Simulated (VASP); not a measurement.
# Vibrations of CdO (Monteponite): a test of the settings, part 2 of 2

How far do the zone-centre frequencies of CdO (Monteponite) depend on the numerical settings? The starting structure is a measured crystal structure from the Crystallography Open Database.

VASP 6.6.1.

Results so far: reference T1u 273.5 cm⁻¹; a 7×7×7 mesh T1u 274.2 cm⁻¹; a cutoff of 400 eV T1u 271.4 cm⁻¹.

## (5) Modes with a 16×16×16 mesh

Level of this step: LDA; plane waves and PAW (Cd, O) (VASP).

Against step 2 the input has a 16×16×16 mesh.

INCAR

```
SYSTEM = CdO
PREC = Accurate
ENCUT = 520
EDIFF = 1E-08
NELM = 100
ISMEAR = 0
SIGMA = 0.05
LREAL = .FALSE.
ALGO = Normal
GGA = CA
NBANDS = 15
LORBIT = 11
LWAVE = .FALSE.
LCHARG = .FALSE.
KPAR = 4
IBRION = 8
ISIF = 2
```

POSCAR

```
CdO
1.0
    0.0000000000      2.3272327537      2.3272327537
    2.3272327537      0.0000000000      2.3272327537
    2.3272327537      2.3272327537      0.0000000000
Cd O
1 1
Direct
    0.0000000000      0.0000000000      0.0000000000
    0.5000000000      0.5000000000      0.5000000000
```

KPOINTS

```
Automatic mesh
0
Gamma
16 16 16
0 0 0
```

PAW data sets: Cd and O (LDA family, release 64).

The run is started by

```bash
$ mpirun -np 4 vasp_std
```

The log of the run:

```text
[... set-up lines as in an earlier step ...]
 entering main loop
       N       E                     dE             d eps       ncg     rms          rms(c)
DAV:   1     0.115363786116E+03    0.11536E+03   -0.10544E+04  4606   0.124E+03
DAV:   2    -0.751723929205E+01   -0.12288E+03   -0.11295E+03  4931   0.304E+02
DAV:   3    -0.110150293617E+02   -0.34978E+01   -0.34908E+01  5232   0.569E+01
DAV:   4    -0.110237326541E+02   -0.87033E-02   -0.87031E-02  5260   0.280E+00
[...]
DAV:  12    -0.934005598745E+01    0.25323E-05   -0.75020E-06  4732   0.339E-02    0.310E-03
DAV:  13    -0.934005599701E+01   -0.95624E-08   -0.45458E-07  5211   0.607E-03    0.118E-03
DAV:  14    -0.934005599550E+01    0.15150E-08   -0.10540E-08  3498   0.146E-03
   1 F= -.93400560E+01 E0= -.93399896E+01  d E =-.132698E-03
 Linear response reoptimize wavefunctions to high precision
DAV:   1    -0.934005599447E+01    0.10250E-08   -0.55275E-10  3232   0.246E-04
DAV:   2    -0.934005599449E+01   -0.14097E-10   -0.26399E-11  2686   0.539E-05
 Linear response DOF=           2
 Linear response progress:
[...]
RMM:  10    -0.425352619017E+00    0.11848E-06    0.12175E-10 17917   0.547E-05    0.763E-06
RMM:  11    -0.425352630493E+00   -0.11476E-07   -0.33838E-11 17615   0.334E-05    0.998E-07
RMM:  12    -0.425352631728E+00   -0.12353E-08    0.74468E-10 14244   0.270E-05    0.103E-07
 first order change of Fermi-energy  -0.42544E-03
 force on displaced ion       1 direction 1 :  -3.909   0.000   0.000
 Linear response progress:
  Degree of freedom:   2/  2
       N       E                     dE             d eps       ncg     rms          rms(c)
RMM:   1    -0.352917329667E+00   -0.35292E+00    0.33749E-01 20567   0.360E+00
RMM:   2    -0.351050364141E+00    0.18670E-02   -0.21369E-03 15780   0.426E-01    0.943E-02
RMM:   3    -0.351879896269E+00   -0.82953E-03   -0.18881E-04 15619   0.950E-02    0.511E-02
RMM:   4    -0.352944604903E+00   -0.10647E-02   -0.16867E-04 15532   0.891E-02    0.126E-02
[...]
RMM:   9    -0.352933337640E+00    0.27394E-06   -0.65252E-09 17343   0.706E-05    0.141E-05
RMM:  10    -0.352933237872E+00    0.99767E-07   -0.65369E-09 16471   0.302E-05    0.390E-06
RMM:  11    -0.352933244185E+00   -0.63122E-08   -0.67778E-09 14158   0.221E-05    0.586E-07
 first order change of Fermi-energy   0.17038E-02
 force on displaced ion       2 direction 1 :  -3.847   0.000   0.000
 Linear response finished
```

It took 60 s on 4 MPI ranks of Intel Xeon Platinum 8259CL at 2.50GHz (Skylake/Cascade Lake), shared host; peak memory 1.5 GiB; 3.7 min of CPU time.

From OUTCAR (step 5):

```text
  Total        0.0016306      0.0016306      0.0016306     -0.0000000     -0.0000000      0.0000000
  in kB        0.1036339      0.1036339      0.1036339     -0.0000000     -0.0000000      0.0000000
  external PRESSURE =       0.1036339 kB  Pullay stress =       0.0000000 kB

 POSITION                                       TOTAL-FORCE (eV/Angst)
 -----------------------------------------------------------------------------------
      0.00000      0.00000      0.00000        -0.000000      0.000000     -0.000000
      2.32723      2.32723      2.32723         0.000000     -0.000000      0.000000
 -----------------------------------------------------------------------------------
    total drift:                                0.000000     -0.000000     -0.000000

[... 1 part as in an earlier step ...]

[... 1 further part left out ...]
```

With a 16×16×16 mesh the mode is T1u 273.6 cm⁻¹, +0.1 cm⁻¹ from the reference.

## (6) Modes with a smearing width of 0.02 eV

Against step 2 the input has SIGMA = 0.02.

Edit INCAR of step 5 so:

```diff
@@ -6,3 +6,3 @@
 ISMEAR = 0
-SIGMA = 0.05
+SIGMA = 0.02
 LREAL = .FALSE.
```

POSCAR is that of step 5.

KPOINTS

```
Automatic mesh
0
Gamma
12 12 12
0 0 0
```

The run is started by

```bash
$ mpirun -np 4 vasp_std
```

The log of the run:

```text
[... set-up lines as in an earlier step ...]
 entering main loop
       N       E                     dE             d eps       ncg     rms          rms(c)
DAV:   1     0.118117938207E+03    0.11812E+03   -0.10605E+04  2264   0.125E+03
DAV:   2    -0.740443909446E+01   -0.12552E+03   -0.11559E+03  2377   0.305E+02
[... 3 cycles as in an earlier step ...]
DAV:   6    -0.942147491803E+01    0.16023E+01   -0.46180E+00  2943   0.390E+01    0.977E+00
DAV:   7    -0.937178469747E+01    0.49690E-01   -0.66671E-01  2258   0.843E+00    0.514E+00
DAV:   8    -0.934460005668E+01    0.27185E-01   -0.12257E-01  2230   0.306E+00    0.704E-01
DAV:   9    -0.934031284538E+01    0.42872E-02   -0.86734E-03  2694   0.104E+00    0.124E-01
DAV:  10    -0.934029386598E+01    0.18979E-04   -0.84592E-04  2293   0.297E-01    0.484E-02
DAV:  11    -0.934029594584E+01   -0.20799E-05   -0.53774E-05  2622   0.872E-02    0.196E-02
DAV:  12    -0.934029329888E+01    0.26470E-05   -0.76530E-06  2408   0.346E-02    0.328E-03
DAV:  13    -0.934029330620E+01   -0.73253E-08   -0.48935E-07  2510   0.625E-03    0.128E-03
[...]
RMM:  10    -0.425354170656E+00    0.11520E-06   -0.20560E-09  8324   0.638E-05    0.755E-06
RMM:  11    -0.425354181947E+00   -0.11291E-07   -0.18977E-09  8226   0.433E-05    0.966E-07
RMM:  12    -0.425354183042E+00   -0.10953E-08   -0.14142E-09  6598   0.371E-05    0.954E-08
 first order change of Fermi-energy  -0.52714E-03
 force on displaced ion       1 direction 1 :  -3.908   0.000   0.000
 Linear response progress:
  Degree of freedom:   2/  2
       N       E                     dE             d eps       ncg     rms          rms(c)
RMM:   1    -0.352751717452E+00   -0.35275E+00    0.33912E-01  9511   0.360E+00
RMM:   2    -0.351050587081E+00    0.17011E-02   -0.20940E-03  7385   0.422E-01    0.943E-02
RMM:   3    -0.351880075503E+00   -0.82949E-03   -0.18864E-04  7258   0.949E-02    0.511E-02
RMM:   4    -0.352944842992E+00   -0.10648E-02   -0.16870E-04  7247   0.891E-02    0.126E-02
[...]
RMM:   9    -0.352933568494E+00    0.28583E-06    0.25097E-09  8070   0.684E-05    0.137E-05
RMM:  10    -0.352933476211E+00    0.92284E-07    0.26612E-09  7643   0.282E-05    0.387E-06
RMM:  11    -0.352933482175E+00   -0.59648E-08    0.27197E-09  6595   0.202E-05    0.535E-07
 first order change of Fermi-energy   0.20395E-02
 force on displaced ion       2 direction 1 :  -3.846   0.000   0.000
 Linear response finished
```

Wall time 32 s (4 MPI ranks); peak memory 1 GiB; 1.9 min of CPU time.

From OUTCAR (step 6):

```text
  Total        0.0014782      0.0014782      0.0014782      0.0000000      0.0000000     -0.0000000
  in kB        0.0939476      0.0939476      0.0939476      0.0000000      0.0000000     -0.0000000
  external PRESSURE =       0.0939476 kB  Pullay stress =       0.0000000 kB

 POSITION                                       TOTAL-FORCE (eV/Angst)
 -----------------------------------------------------------------------------------
      0.00000      0.00000      0.00000         0.000000      0.000000      0.000000
      2.32723      2.32723      2.32723         0.000000      0.000000      0.000000
 -----------------------------------------------------------------------------------
    total drift:                                0.000000     -0.000000     -0.000000

[... 2 parts as in an earlier step ...]
```

With a smearing width of 0.02 eV the mode is T1u 273.5 cm⁻¹, as with the reference.

## (7) Modes with finite displacements

Against step 2 the input has IBRION = 6, NFREE = 2 and POTIM = 0.015 (also changed: NSW).

Edit INCAR of step 6 so:

```diff
@@ -6,3 +6,3 @@
 ISMEAR = 0
-SIGMA = 0.02
+SIGMA = 0.05
 LREAL = .FALSE.
@@ -15,3 +15,6 @@
 KPAR = 4
-IBRION = 8
+IBRION = 6
+NFREE = 2
+POTIM = 0.015
+NSW = 1
 ISIF = 2
```

POSCAR is that of step 6.

KPOINTS is that of step 6.

The run is started by

```bash
$ mpirun -np 4 vasp_std
```

The log of the run:

```text
[... set-up lines as in an earlier step ...]
 entering main loop
       N       E                     dE             d eps       ncg     rms          rms(c)
[... 14 cycles as in an earlier step ...]
   1 F= -.93403398E+01 E0= -.93402974E+01  d E =-.848086E-04
[...]
2 F= -.93398991E+01 E0= -.93398566E+01  d E =-.848350E-04
[...]
3 F= -.93398991E+01 E0= -.93398566E+01  d E =-.848350E-04
[...]
4 F= -.93399080E+01 E0= -.93398656E+01  d E =-.848350E-04
[...]
5 F= -.93399080E+01 E0= -.93398656E+01  d E =-.848350E-04
 Finite differences progress:
  Degree of freedom:   2/  2
  Displacement:        2/  2
  Total:               4/  4
```

It took 24 s on 4 MPI ranks; peak memory 0.83 GiB; 82 s of CPU time.

OUTCAR, selected parts (step 7):

```text
  Total        0.0096506      0.0008798      0.0008798     -0.0000000      0.0000000      0.0000000
  in kB        0.6133575      0.0559178      0.0559178     -0.0000000      0.0000000      0.0000000
  external PRESSURE =       0.2417310 kB  Pullay stress =       0.0000000 kB

 POSITION                                       TOTAL-FORCE (eV/Angst)
 -----------------------------------------------------------------------------------
      0.00000      0.00000      0.00000        -0.057972      0.000000      0.000000
      2.31223      2.32723      2.32723         0.057972      0.000000      0.000000
 -----------------------------------------------------------------------------------
    total drift:                               -0.000433      0.000001      0.000001

  FREE ENERGIE OF THE ION-ELECTRON SYSTEM (eV)
  ---------------------------------------------------
  free  energy   TOTEN  =        -9.3399080422 eV

  energy  without entropy=       -9.3398232072  energy(sigma->0) =       -9.33986562

[... 2 parts as in an earlier step ...]

[... 1 further part left out ...]
[key lines of the parts left out:]
E-fermi :   2.1229
```

The last energy, forces and stress in OUTCAR belong to the last displaced cell, not to that of POSCAR.

With finite displacements the mode is T1u 274.1 cm⁻¹, +0.6 cm⁻¹ from the reference.

## (8) Comparison

```
                        run    T1u                method  core minutes
                  reference  273.5   perturbation theory          1.87
               a 7×7×7 mesh  274.2   perturbation theory         0.853
         a cutoff of 400 eV  271.4   perturbation theory          1.93
            a 16×16×16 mesh  273.6   perturbation theory           4.0
a smearing width of 0.02 eV  273.5   perturbation theory          2.13
       finite displacements  274.1  finite displacements           1.6
```

Modes are in cm⁻¹, degenerate ones as one, matched between runs by symmetry and order. A number in brackets counts the listed modes of one symmetry from the lowest. The symmetry labels come from an automatic analysis and can be wrong where levels nearly coincide. Core minutes are wall time times ranks of the run shown, on a shared host.

## (9) What came out

```
T1u, reference                   : 273.5 cm⁻¹
T1u, a 7×7×7 mesh                : 274.2 cm⁻¹
T1u, a cutoff of 400 eV          : 271.4 cm⁻¹
T1u, a 16×16×16 mesh             : 273.6 cm⁻¹
T1u, a smearing width of 0.02 eV : 273.5 cm⁻¹
T1u, finite displacements        : 274.1 cm⁻¹
```

What this shows: The largest change comes with a cutoff of 400 eV: -2.1 cm⁻¹ in T1u. On finer settings the modes change by up to +0.1 cm⁻¹ in T1u with a 16×16×16 mesh. These runs have no gap; if the crystal is a semiconductor, they miss the splitting of its polar modes and hang more on mesh and smearing. Other changes move the modes by more: +0.7 cm⁻¹ in T1u with a 7×7×7 mesh, -2.1 cm⁻¹ in T1u with a cutoff of 400 eV and +0.6 cm⁻¹ in T1u with finite displacements. Further runs on this material are not shown.

[Lines on the potential files, build, host, timing and source positions are cut from VASP's logs without a mark.]

[Logs are printed without paths, hosts, clocks, repeated set-up lines and the standing remarks that a program may print on its own settings, such as how far it seeks lower states.]

[Hosts, paths, dates, database ids (printed as entryN), source tags and the programs' standing remarks are cut or masked in the printed files.]
